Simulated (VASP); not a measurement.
# C (C2/m) in VASP: single point with PBE

Aim: the single point of C with PBE.

Everything below comes from runs of VASP 6.6.1. Logs are shortened: lines on timing, memory, paths and dates and some standing lists are left out, and cuts for length are marked.

## 1. The cell of the first run

It takes space group C2/m (No. 12, monoclinic). Conventional cell: a = 4.272 Å, b = 2.467 Å, c = 8.707 Å, α = 90.00°, β = 90.00°, γ = 90.00°. C (site symmetry m) has 3 C at 1.42 Å within 1.9 Å. Within 1.9 Å of C (site symmetry m) lie 3 C at 1.42 Å.

## 2. Single point, PBE

INCAR

```
PREC = Accurate
ENCUT = 600
EDIFF = 1E-6
ISMEAR = 0
SIGMA = 0.15
LREAL = F
LASPH = T
NELM = 120
ALGO = Normal
ISIF = 2
LWAVE = F
LCHARG = F
GGA = PE
NBANDS = 16
GGA_COMPAT = F
```

KPOINTS

```
regular mesh
0
Gamma
  18 18 6
```

POSCAR

```
C
1.0
    1.2332770792     -2.1360444277      0.0000000000
    1.2332770792      2.1360444277      0.0000000000
    0.0000000000      0.0000000000      8.7070252276
C
4
Direct
    0.1632938236      0.8367061764      0.7503053270
    0.5033720562      0.4966279438      0.2496942476
    0.8367061764      0.1632938236      0.2496946730
    0.4966279438      0.5033720562      0.7503057524
```

Potentials or basis: VASP PAW PBE potentials, release 64 (C).

Launch:

```console
$ cat potpaw_PBE.64/C/POTCAR > POTCAR
$ mpirun -np 1 vasp_std > vasp.out
```

OUTCAR:

```text
PREC = Accurate
   ENCUT = 600
   EDIFF = 1E-6
   ISMEAR = 0
   LREAL = F
   LASPH = T
   NELM = 120
   ISIF = 2
   GGA = PE

 ion  position               nearest neighbor table
   1  0.163  0.837  0.750-   4 1.42   4 1.42   4 1.42
   2  0.503  0.497  0.250-   3 1.42   3 1.42   3 1.42
   3  0.837  0.163  0.250-   2 1.42   2 1.42   2 1.42
   4  0.497  0.503  0.750-   1 1.42   1 1.42   1 1.42

  LATTYP: Found a base centered orthorhombic cell.
 ALAT       =     2.4665541584
 B/A-ratio  =     1.7320069137
 C/A-ratio  =     3.5300361024

  Lattice vectors:

 A1 = (   1.2332770792,  -2.1360444277,   0.0000000000)
 A2 = (   1.2332770792,   2.1360444277,   0.0000000000)
 A3 = (   0.0000000000,   0.0000000000,   8.7070252276)

Analysis of symmetry for initial positions (statically):
=====================================================================
 Subroutine PRICEL returns:
 Original cell was already a primitive cell.

 Routine SETGRP: Setting up the symmetry group for a
 base centered orthorhombic supercell.

 Subroutine GETGRP returns: Found  4 space group operations
 (whereof  4 operations were pure point group operations)
 out of a pool of  8 trial point group operations.

The static configuration has the point symmetry C_2h.

Analysis of symmetry for dynamics (positions and initial velocities):
=====================================================================
 Subroutine PRICEL returns:
 Original cell was already a primitive cell.

 Routine SETGRP: Setting up the symmetry group for a
 base centered orthorhombic supercell.

 Subroutine GETGRP returns: Found  4 space group operations
 (whereof  4 operations were pure point group operations)
 out of a pool of  8 trial point group operations.

The dynamic configuration has the point symmetry C_2h.

 Subroutine INISYM returns: Found  4 space group operations
 (whereof  4 operations are pure point group operations),
 and found     1 'primitive' translations

----------------------------------------------------------------------------------------

                                     Primitive cell

  volume of cell :      45.8744

  direct lattice vectors                    reciprocal lattice vectors
     1.233277079 -2.136044428  0.000000000     0.405423897 -0.234077528  0.000000000
     1.233277079  2.136044428  0.000000000     0.405423897  0.234077528  0.000000000
[... 89 lines left out ...]
   EDIFF  = 0.1E-05   stopping-criterion for ELM
   LREAL  =      F    real-space projection
   EDIFFG = 0.1E-04   stopping-criterion for IOM
   NSW    =      0    number of steps for IOM
   IBRION =     -1    ionic relax: 0-MD 1-quasi-New 2-CG
   NFREE  =      0    steps in history (QN), initial steepest desc. (CG)
   ISIF   =      2    stress and relaxation
   ISYM   =      2    0-nonsym 1-usesym 2-fastsym
   POTIM  = 0.5000    time-step for ionic-motion
   TEBEG  =    0.0;   TEEND  =   0.0 temperature during run
   PSTRESS=    0.0 pullay stress
   NELECT =      16.0000    total number of electrons
   NUPDOWN=      -1.0000    fix difference up-down
   EMIN   =  10.00;   EMAX   =-10.00  energy-range for DOS
   EFERMI =   0.00;   METHOD = LEGACY
   ISMEAR =     0;   SIGMA  =   0.15  broadening in eV -4-tet -1-fermi 0-gaus
   EFERMI_NEDOS =   21; number of points for ismear=-14 and -15
   IALGO  =     38    algorithm
   IMIX   =      4    mixing-type and parameters
     AMIX     =   0.40;   BMIX     =  1.00
     AMIX_MAG =   1.60;   BMIX_MAG =  1.00
  volume/ion in A,a.u.               =      11.47        77.39
  Fermi-wavevector in a.u.,A,eV,Ry     =   1.152368  2.177660 18.067889  1.327952
  Thomas-Fermi vector in A             =   2.289020
   LORBIT       =      0    0 simple, 1 ext, 2 COOP (PROOUT), +10 PAW based schemes
   GGA     = PE    functional components
   LHFCALC =     F    Hartree Fock is set to
   AEXX    =    0.0000 exact exchange contribution
   IVDW    =     0    specifies the selected vdW correction
   LEPSILON=     F    determine dielectric tensor
   LRPA    =     F    only Hartree local field effects (RPA)
 non-spin polarized calculation
 Gauss-broadening in eV      SIGMA  =   0.15
  energy-cutoff  :      600.00
  volume of cell :       45.87
 maximum number of plane-waves:      1569
   NGX =  9   NGY =  9   NGZ = 35

 number of electron      16.0000001 magnetization

 Free energy of the ion-electron system (eV)
  ---------------------------------------------------
  ext. energy  EPLUGINS =         0.00000000
  ---------------------------------------------------
  free energy    TOTEN  =       -36.91477855 eV

  energy without entropy =      -36.91292755  energy(sigma->0) =      -36.91385305

 E-fermi :   2.6465     XC(G=0):  -8.5914

 val. band max:        2.6452273245   @ k =   0.3333   0.3333   0.3333
 cond. band min:       2.6467058611   @ k =   0.3333   0.3333   0.5000
 fundamental gap:      0.0014785366
 Fermi energy:         2.6465006898

 k-point     1 :       0.0000    0.0000    0.0000
  band No.  band energies     occupation
      1     -16.8834      2.00000
      2     -16.8544      2.00000
      3      -5.1700      2.00000
      4      -4.7515      2.00000
      5      -0.3989      2.00000
      6      -0.3986      2.00000
[... 433 lines left out ...]
      3      -4.0409      2.00000
      4      -3.6451      2.00000
      5      -3.4036      2.00000
      6      -3.3992      2.00000
[... 8 lines left out ...]
     15      13.7567      0.00000
     16      13.9875      0.00000

 [... further k-points ...]

------------------------ aborting loop because EDIFF is reached ----------------------------------------

  FORCE on cell =-STRESS in cart. coord.  units (eV):
  Direction    XX          YY          ZZ          XY          YZ          ZX
  --------------------------------------------------------------------------------------
  -------------------------------------------------------------------------------------
  Total        0.0384369      0.0427406     -0.0711644      0.0000000      0.0000078      0.0000000
  in kB        1.3424200      1.4927259     -2.4854346      0.0000000      0.0002712      0.0000000
  external PRESSURE =       0.1165704 kB  Pullay stress =       0.0000000 kB

 VOLUME and BASIS-vectors are now :
 -----------------------------------------------------------------------------
  energy-cutoff  :      600.00
  volume of cell :       45.87
      direct lattice vectors                 reciprocal lattice vectors
     1.233277079 -2.136044428  0.000000000     0.405423897 -0.234077528  0.000000000
     1.233277079  2.136044428  0.000000000     0.405423897  0.234077528  0.000000000
     0.000000000  0.000000000  8.707025228     0.000000000  0.000000000  0.114849788

 POSITION                                       TOTAL-FORCE (eV/Angst)
 -----------------------------------------------------------------------------------
      1.23328      1.43844      6.53293         0.000000      0.000051     -0.000024
      1.23328     -0.01441      2.17409         0.000000      0.000187      0.000127
      1.23328     -1.43844      2.17410         0.000000     -0.000051      0.000024
      1.23328      0.01441      6.53293         0.000000     -0.000187     -0.000127
 -----------------------------------------------------------------------------------
    total drift:                                0.000000      0.000000     -0.000000

  FREE ENERGIE OF THE ION-ELECTRON SYSTEM (eV)
  ---------------------------------------------------
  free  energy   TOTEN  =       -36.9147785536 eV

  energy  without entropy=      -36.9129275517  energy(sigma->0) =      -36.91385305
```

OSZICAR:

```text
N       E                     dE             d eps       ncg     rms          rms(c)
DAV:   1     0.537684843703E+02    0.53768E+02   -0.82360E+03 16768   0.100E+03
DAV:   2    -0.352498439560E+02   -0.89018E+02   -0.79819E+02 23296   0.200E+02
DAV:   3    -0.393658663879E+02   -0.41160E+01   -0.40848E+01 22976   0.421E+01
DAV:   4    -0.394118116185E+02   -0.45945E-01   -0.45922E-01 21208   0.533E+00
DAV:   5    -0.394126890746E+02   -0.87746E-03   -0.87736E-03 22416   0.704E-01    0.889E+00
DAV:   6    -0.375537571092E+02    0.18589E+01   -0.13698E+00 19904   0.689E+00    0.521E+00
DAV:   7    -0.369015540832E+02    0.65220E+00   -0.17524E+00 21048   0.786E+00    0.141E+00
DAV:   8    -0.369148466108E+02   -0.13293E-01   -0.66164E-02 20504   0.148E+00    0.192E-01
DAV:   9    -0.369144249397E+02    0.42167E-03   -0.11412E-03 22056   0.226E-01    0.109E-01
DAV:  10    -0.369147739813E+02   -0.34904E-03   -0.10539E-03 19272   0.204E-01    0.562E-02
DAV:  11    -0.369147759704E+02   -0.19891E-05   -0.18517E-05 22416   0.285E-02    0.107E-02
DAV:  12    -0.369147784274E+02   -0.24571E-05   -0.21976E-06 19920   0.137E-02    0.366E-03
DAV:  13    -0.369147785536E+02   -0.12617E-06   -0.40741E-07 17800   0.448E-03
   1 F= -.36914779E+02 E0= -.36913853E+02  d E =-.185100E-02
```

stdout:

```text
POSCAR found type information on POSCAR C
 POSCAR found :  1 types and       4 ions
 scaLAPACK will be used
 LDA part: xc-table for (Slater+PW92), standard interpolation
 POSCAR, INCAR and KPOINTS ok, starting setup
 FFT: planning ... GRIDC
 FFT: planning ... GRID_SOFT
 FFT: planning ... GRID
 WAVECAR not read
 entering main loop
```

It took 8.9 min on 1 thread of AMD EPYC 7R43 (Zen 3), shared host; peak memory 0.39 GiB.

What came out:

* Free energy: -36.9148 eV
* Pressure: 0.0 GPa
* Band gap on the k mesh: zero (filled and empty bands touch)

Caveat: this functional lacks dispersion, which binds the layers, so the pressure and a relaxed spacing across them are unreliable.
